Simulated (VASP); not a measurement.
# NaAg2 (Fd-3m) in VASP: a series of runs

Aim: see how the results for NaAg2 move with the level of theory and the settings. Levels: r2SCAN, PBEsol. Tasks: relaxation of cell and atoms, single point.

All numbers are computed with VASP 6.6.1; they aren't measurements. Logs are shortened: lines on timing, memory, paths and dates and some standing lists are left out, and cuts for length are marked.

## 1. The structure

It takes space group Fd-3m (No. 227, cubic). Conventional cell: a = 7.929 Å, b = 7.929 Å, c = 7.929 Å, α = 90.00°, β = 90.00°, γ = 90.00°. Ag (site symmetry -3m) is surrounded by 6 Ag at 2.80 Å. Na (site symmetry -43m) has 12 Ag at 3.29 Å and 4 Na at 3.43 Å as nearest neighbours.

## 2. Relaxation of cell and atoms, r2SCAN

POSCAR reads:

```
NaAg2
1.0
    0.0000000000      3.9646286200      3.9646286200
    3.9646286200      0.0000000000      3.9646286200
    3.9646286200      3.9646286200      0.0000000000
Ag Na
4 2
Direct
    0.6250000000      0.6250000000      0.6250000000
    0.1250000000      0.6250000000      0.6250000000
    0.6250000000      0.6250000000      0.1250000000
    0.6250000000      0.1250000000      0.6250000000
    0.0000000000      0.0000000000      0.0000000000
    0.2500000000      0.2500000000      0.2500000000
```

INCAR.step1 reads:

```
SYSTEM = NaAg2
  PREC = Accurate
  ENCUT = 600
  ISMEAR = -1
  SIGMA = 0.1
  LREAL = .FALSE.
  LASPH = .TRUE.
  NELM = 100
  GGA = PE
  ALGO = Normal
  EDIFF = 1E-4
  LWAVE = .TRUE.
  LCHARG = .FALSE.
```

INCAR.step2 reads:

```
SYSTEM = NaAg2
  PREC = Accurate
  ENCUT = 600
  EDIFF = 1E-6
  ISMEAR = -1
  SIGMA = 0.1
  LREAL = .FALSE.
  LASPH = .TRUE.
  NELM = 100
  ALGO = Normal
  ISIF = 3
  LWAVE = .FALSE.
  LCHARG = .FALSE.
  METAGGA = R2SCAN
  LMIXTAU = .TRUE.
  IBRION = 2
  NSW = 60
  EDIFFG = -0.01
  ISTART = 1
```

KPOINTS reads:

```
Automatic mesh
0
G
  5 5 5
  0 0 0
```

Potentials or basis: VASP PAW PBE potentials, release 64 (Ag, Na_pv).

On the command line:

```sh
> cat potpaw_PBE.64/Ag/POTCAR potpaw_PBE.64/Na_pv/POTCAR > POTCAR
> cp INCAR.step1 INCAR
> mpirun -np 1 vasp_std > vasp.out
> cp INCAR.step2 INCAR
> mpirun -np 1 vasp_std > vasp.out
```

OUTCAR:

```text
SYSTEM = NaAg2
   PREC = Accurate
   ENCUT = 600
   EDIFF = 1E-6
   ISMEAR = -1
   LREAL = .FALSE.
   LASPH = .TRUE.
   NELM = 100
   ISIF = 3
   METAGGA = R2SCAN
   IBRION = 2
   NSW = 60
   EDIFFG = -0.01
   ISTART = 1

 ion  position               nearest neighbor table
   1  0.625  0.625  0.625-   2 2.80   3 2.80   4 2.80   3 2.80   4 2.80   2 2.80
   2  0.125  0.625  0.625-   1 2.80   3 2.80   4 2.80   1 2.80   3 2.80   4 2.80
   3  0.625  0.625  0.125-   1 2.80   1 2.80   2 2.80   4 2.80   4 2.80   2 2.80
   4  0.625  0.125  0.625-   1 2.80   3 2.80   1 2.80   2 2.80   3 2.80   2 2.80
   5  0.000  0.000  0.000-
   6  0.250  0.250  0.250-

  LATTYP: Found a face centered cubic cell.
 ALAT       =     7.9292572400

  Lattice vectors:

 A1 = (   0.0000000000,   3.9646286200,   3.9646286200)
 A2 = (   3.9646286200,   0.0000000000,   3.9646286200)
 A3 = (   3.9646286200,   3.9646286200,   0.0000000000)

Analysis of symmetry for initial positions (statically):
=====================================================================
 Subroutine PRICEL returns:
 Original cell was already a primitive cell.

 Routine SETGRP: Setting up the symmetry group for a
 face centered cubic supercell.

 Subroutine GETGRP returns: Found 48 space group operations
 (whereof 24 operations were pure point group operations)
 out of a pool of 48 trial point group operations.

The static configuration has the point symmetry T_d .
 The point group associated with its full space group is O_h .

Analysis of symmetry for dynamics (positions and initial velocities):
=====================================================================
 Subroutine PRICEL returns:
 Original cell was already a primitive cell.

 Routine SETGRP: Setting up the symmetry group for a
 face centered cubic supercell.

 Subroutine GETGRP returns: Found 48 space group operations
 (whereof 24 operations were pure point group operations)
 out of a pool of 48 trial point group operations.

The dynamic configuration has the point symmetry T_d .
 The point group associated with its full space group is O_h .

 Subroutine INISYM returns: Found 48 space group operations
 (whereof 24 operations are pure point group operations),
 and found     1 'primitive' translations
[... 152 lines left out ...]
  energy-cutoff  :      600.00
  volume of cell :      124.63
      direct lattice vectors                 reciprocal lattice vectors
     0.000000000  3.964628620  3.964628620    -0.126115217  0.126115217  0.126115217
     3.964628620  0.000000000  3.964628620     0.126115217 -0.126115217  0.126115217
     3.964628620  3.964628620  0.000000000     0.126115217  0.126115217 -0.126115217

 POSITION                                       TOTAL-FORCE (eV/Angst)
 -----------------------------------------------------------------------------------
      4.95579      4.95579      4.95579         0.000000     -0.000000      0.000000
      4.95579      2.97347      2.97347         0.000000     -0.000000      0.000000
      2.97347      2.97347      4.95579         0.000000     -0.000000      0.000000
      2.97347      4.95579      2.97347         0.000000     -0.000000      0.000000
      0.00000      0.00000      0.00000        -0.000000     -0.000000     -0.000000
      1.98231      1.98231      1.98231        -0.000000      0.000000      0.000000
 -----------------------------------------------------------------------------------
    total drift:                                0.000000      0.000000     -0.000000

  FREE ENERGIE OF THE ION-ELECTRON SYSTEM (eV)
  ---------------------------------------------------
  free  energy   TOTEN  =       -93.1367375577 eV

  energy  without entropy=      -93.1114604702  energy(sigma->0) =      -93.12409901

--------------------------------------- Ionic step        2  -------------------------------------------

 number of electron      58.0000002 magnetization

 Free energy of the ion-electron system (eV)
  ---------------------------------------------------
  ext. energy  EPLUGINS =         0.00000000
  ---------------------------------------------------
  free energy    TOTEN  =       -93.13812088 eV

  energy without entropy =      -93.11288828  energy(sigma->0) =      -93.12550458

 E-fermi :   5.1501     XC(G=0): -10.6656

 val. band max:        4.5692669782   @ k =   0.4000   0.2000   0.0000
 cond. band min:       5.2168983275   @ k =   0.4000   0.4000   0.0000
 fundamental gap:      0.6476313492
 Fermi energy:         5.1500707395

 k-point     1 :       0.0000    0.0000    0.0000
  band No.  band energies     occupation
      1     -20.4184      2.00000
      2     -20.4181      2.00000
      3     -20.4181      2.00000
      4     -20.3961      2.00000
      5     -20.3958      2.00000
      6     -20.3958      2.00000
[... 359 lines left out ...]
     33       8.9546      0.00000
     34      10.5280      0.00000

------------------------ aborting loop because EDIFF is reached ----------------------------------------

  FORCE on cell =-STRESS in cart. coord.  units (eV):
  Direction    XX          YY          ZZ          XY          YZ          ZX
  --------------------------------------------------------------------------------------
  -------------------------------------------------------------------------------------
  Total        0.0241900      0.0241900      0.0241900      0.0000000     -0.0000000      0.0000000
  in kB        0.3133569      0.3133569      0.3133569      0.0000000     -0.0000000      0.0000000
  external PRESSURE =       0.3133569 kB  Pullay stress =       0.0000000 kB

 VOLUME and BASIS-vectors are now :
 -----------------------------------------------------------------------------
  energy-cutoff  :      600.00
  volume of cell :      123.68
      direct lattice vectors                 reciprocal lattice vectors
     0.000000000  3.954506771  3.954506771    -0.126438018  0.126438018  0.126438018
     3.954506771 -0.000000000  3.954506771     0.126438018 -0.126438018  0.126438018
     3.954506771  3.954506771 -0.000000000     0.126438018  0.126438018 -0.126438018

 POSITION                                       TOTAL-FORCE (eV/Angst)
 -----------------------------------------------------------------------------------
      4.94313      4.94313      4.94313         0.000000      0.000000     -0.000000
      4.94313      2.96588      2.96588         0.000000      0.000000     -0.000000
      2.96588      2.96588      4.94313         0.000000      0.000000     -0.000000
      2.96588      4.94313      2.96588         0.000000      0.000000     -0.000000
      3.95451      3.95451      7.90901         0.000000      0.000000      0.000000
      1.97725      1.97725      1.97725        -0.000000     -0.000000     -0.000000
 -----------------------------------------------------------------------------------
    total drift:                                0.000000      0.000000      0.000000

  FREE ENERGIE OF THE ION-ELECTRON SYSTEM (eV)
  ---------------------------------------------------
  free  energy   TOTEN  =       -93.1381208812 eV

  energy  without entropy=      -93.1128882783  energy(sigma->0) =      -93.12550458

 reached required accuracy - stopping structural energy minimisation
```

OSZICAR.step1:

```text
N       E                     dE             d eps       ncg     rms          rms(c)
DAV:   1     0.532830353730E+03    0.53283E+03   -0.31427E+04   680   0.203E+03
DAV:   2     0.205775726302E+02   -0.51225E+03   -0.49926E+03   682   0.484E+02
DAV:   3    -0.144019744486E+02   -0.34980E+02   -0.34213E+02   740   0.125E+02
DAV:   4    -0.152372076931E+02   -0.83523E+00   -0.83116E+00   718   0.197E+01
DAV:   5    -0.152537260382E+02   -0.16518E-01   -0.16512E-01   812   0.286E+00    0.830E+00
DAV:   6    -0.142445125586E+02    0.10092E+01   -0.49875E+00   698   0.149E+01    0.519E+00
DAV:   7    -0.142101783068E+02    0.34334E-01   -0.78597E-02   708   0.181E+00    0.292E+00
DAV:   8    -0.141908005587E+02    0.19378E-01   -0.25583E-02   726   0.841E-01    0.160E-01
DAV:   9    -0.141908259310E+02   -0.25372E-04   -0.67504E-04   738   0.192E-01
   1 F= -.14190826E+02 E0= -.14177484E+02  d E =-.266842E-01
```

Wall time 6.9 min (1 thread of Intel Xeon Platinum 8375C at 2.90GHz (Ice Lake), shared host); peak memory 0.37 GiB.

Results:

```
Free energy                            : -93.1381 eV
Relaxed volume                         : 20.61 Å³/atom
Relaxed cell                           : a = 5.593 Å, b = 5.593 Å, c = 5.593 Å, α = 60.00°, β = 60.00°, γ = 60.00°
Space group after relaxing (to 0.05 Å) : Fd-3m (No. 227)
Energy gained by relaxing              : 0.2 meV/atom
Ionic steps                            : 2
Pressure after relaxing                : 0.0 GPa
Band gap on the k mesh                 : none (metal or under the smearing width)
```

Step by step:
| step | energy change (eV) | largest force (eV/Å) | pressure (GPa) | volume (Å³) |
| --- | --- | --- | --- | --- |
| 1 | 0.0000 | 0.0000 | -0.41 | 124.63 |
| 2 | -0.0014 | 0.0000 | 0.03 | 123.68 |

Final structure:
```
Ag Na
1.0
     0.00000    3.95451    3.95451
     3.95451    0.00000    3.95451
     3.95451    3.95451    0.00000
Ag Na
4 2
Direct
  0.62500 0.62500 0.62500
  0.12500 0.62500 0.62500
  0.62500 0.62500 0.12500
  0.62500 0.12500 0.62500
  0.00000 0.00000 0.00000
  0.25000 0.25000 0.25000
```

Caveat: the PAW data sets were made with another functional, which shifts forces and pressure a little.

## 3. Relaxation of cell and atoms, r2SCAN

POSCAR is that of step 2.

INCAR.step1 reads:

```
SYSTEM = NaAg2
PREC     = Accurate       ! precision mode
ENCUT    = 600            ! plane-wave cutoff, eV
ISMEAR   = -1             ! smearing method
SIGMA    = 0.1            ! smearing width, eV
LREAL    = .FALSE.        ! projectors in reciprocal space
LASPH    = .TRUE.         ! aspherical terms in the spheres
NELM     = 100            ! most SCF steps
GGA      = PE             ! functional
ALGO     = Normal         ! electronic algorithm
EDIFF    = 1E-4           ! SCF threshold, eV
LWAVE    = .TRUE.         ! write WAVECAR
LCHARG   = .FALSE.        ! write CHGCAR
```

INCAR.step2 reads:

```
SYSTEM = NaAg2
PREC     = Accurate       ! precision mode
ENCUT    = 600            ! plane-wave cutoff, eV
EDIFF    = 1E-7           ! SCF threshold, eV
ISMEAR   = -1             ! smearing method
SIGMA    = 0.1            ! smearing width, eV
LREAL    = .FALSE.        ! projectors in reciprocal space
LASPH    = .TRUE.         ! aspherical terms in the spheres
NELM     = 100            ! most SCF steps
ALGO     = Normal         ! electronic algorithm
ISIF     = 3              ! what is computed and relaxed
LWAVE    = .FALSE.        ! write WAVECAR
LCHARG   = .FALSE.        ! write CHGCAR
METAGGA  = R2SCAN         ! meta-GGA
LMIXTAU  = .TRUE.       
IBRION   = 2              ! ionic algorithm
NSW      = 60             ! ionic steps
EDIFFG   = -0.01          ! ionic threshold
ISTART   = 1
```

KPOINTS reads:

```
Automatic mesh
0
G
  4 4 4
  0 0 0
```

Potentials or basis: VASP PAW PBE potentials, release 64 (Ag, Na_pv).

On the command line:

```sh
> cat potpaw_PBE.64/Ag/POTCAR potpaw_PBE.64/Na_pv/POTCAR > POTCAR
> cp INCAR.step1 INCAR
> mpirun -np 1 vasp_std > vasp.out
> cp INCAR.step2 INCAR
> mpirun -np 1 vasp_std > vasp.out
```

It took 8.3 min on 1 thread of AMD EPYC 7R43 (Zen 3), shared host; peak memory 0.33 GiB.

It converged, with:

- Free energy: -93.0547 eV
- Pressure after relaxing: -0.1 GPa
- Band gap on the k mesh: none (metal or under the smearing width)

Final structure:
```
Ag Na
1.0
     0.00000    3.96463    3.96463
     3.96463    0.00000    3.96463
     3.96463    3.96463    0.00000
Ag Na
4 2
Direct
  0.62500 0.62500 0.62500
  0.12500 0.62500 0.62500
  0.62500 0.62500 0.12500
  0.62500 0.12500 0.62500
  0.00000 0.00000 0.00000
  0.25000 0.25000 0.25000
```

Levels at points of the mesh, in eV from the Fermi level:
| k point | band 25 | band 26 | band 27 | band 28 | band 29 | band 30 | band 31 | band 32 |
| --- | --- | --- | --- | --- | --- | --- | --- | --- |
| (0.00, 0.00, 0.00) | -3.44 | -3.44 | -3.44 | 0.20 | 0.81 | 0.81 | 0.81 | 2.96 |
| (0.50, 0.00, 0.00) | -4.41 | -4.41 | -4.15 | -3.44 | 0.31 | 1.31 | 1.31 | 1.62 |
| (0.50, 0.50, 0.00) | -4.45 | -4.45 | -3.99 | -3.99 | -0.28 | -0.28 | 0.19 | 0.19 |

Caveat: the relaxation stopped at its first step, so nothing moved; the PAW data sets were made with another functional, which shifts forces and pressure a little.

## 4. Single point, r2SCAN

This run uses another cell than the first one, of 20.63 Å³/atom, 0.993 times its volume.

POSCAR: that of step 3 with these lines changed.

```diff
@@ -2,5 +2,5 @@
 1.0
-    0.0000000000      3.9646286200      3.9646286200
-    3.9646286200      0.0000000000      3.9646286200
-    3.9646286200      3.9646286200      0.0000000000
+    0.0000000000      3.9552489666      3.9552489666
+    3.9552489666      0.0000000000      3.9552489666
+    3.9552489666      3.9552489666      0.0000000000
 Ag Na
```

INCAR.step1 reads:

```
ALGO     = Normal         # electronic algorithm
EDIFF    = 1E-4           # SCF threshold, eV
ENCUT    = 520            # plane-wave cutoff, eV
GGA      = PE             # functional
ISMEAR   = -1             # smearing method
LASPH    = T              # aspherical terms in the spheres
LCHARG   = F              # write CHGCAR
LREAL    = F              # projectors in reciprocal space
LWAVE    = T              # write WAVECAR
NBANDS   = 38             # bands
NELM     = 100            # most SCF steps
PREC     = Accurate       # precision mode
SIGMA    = 0.1            # smearing width, eV
```

INCAR.step2 reads:

```
ALGO     = Normal         # electronic algorithm
EDIFF    = 1E-7           # SCF threshold, eV
ENCUT    = 520            # plane-wave cutoff, eV
ISIF     = 2              # what is computed and relaxed
ISMEAR   = -1             # smearing method
ISTART   = 1            
LASPH    = T              # aspherical terms in the spheres
LCHARG   = F              # write CHGCAR
LMIXTAU  = T            
LREAL    = F              # projectors in reciprocal space
LWAVE    = F              # write WAVECAR
METAGGA  = R2SCAN         # meta-GGA
NBANDS   = 38             # bands
NELM     = 100            # most SCF steps
PREC     = Accurate       # precision mode
SIGMA    = 0.1            # smearing width, eV
```

KPOINTS reads:

```
k-points
0
Gamma
  5 5 5
```

On the command line:

```sh
> cat potpaw_PBE.64/Ag/POTCAR potpaw_PBE.64/Na_pv/POTCAR > POTCAR
> cp INCAR.step1 INCAR
> mpirun -np 1 vasp_std > vasp.out
> cp INCAR.step2 INCAR
> mpirun -np 1 vasp_std > vasp.out
```

It took 8.3 min on 1 thread of AMD EPYC 7R43 (Zen 3), shared host; peak memory 0.24 GiB.

It converged, with:

```
Free energy            : -93.1383 eV
Pressure               : 0.0 GPa
Band gap on the k mesh : none (metal or under the smearing width)
```

Levels at points of the mesh, in eV from the Fermi level:
| k point | band 25 | band 26 | band 27 | band 28 | band 29 | band 30 | band 31 | band 32 |
| --- | --- | --- | --- | --- | --- | --- | --- | --- |
| (0.00, 0.00, 0.00) | -3.16 | -3.16 | -3.16 | 0.47 | 1.09 | 1.09 | 1.09 | 3.26 |

Caveat: the PAW data sets were made with another functional, which shifts forces and pressure a little.

[end of part 1 of 2]
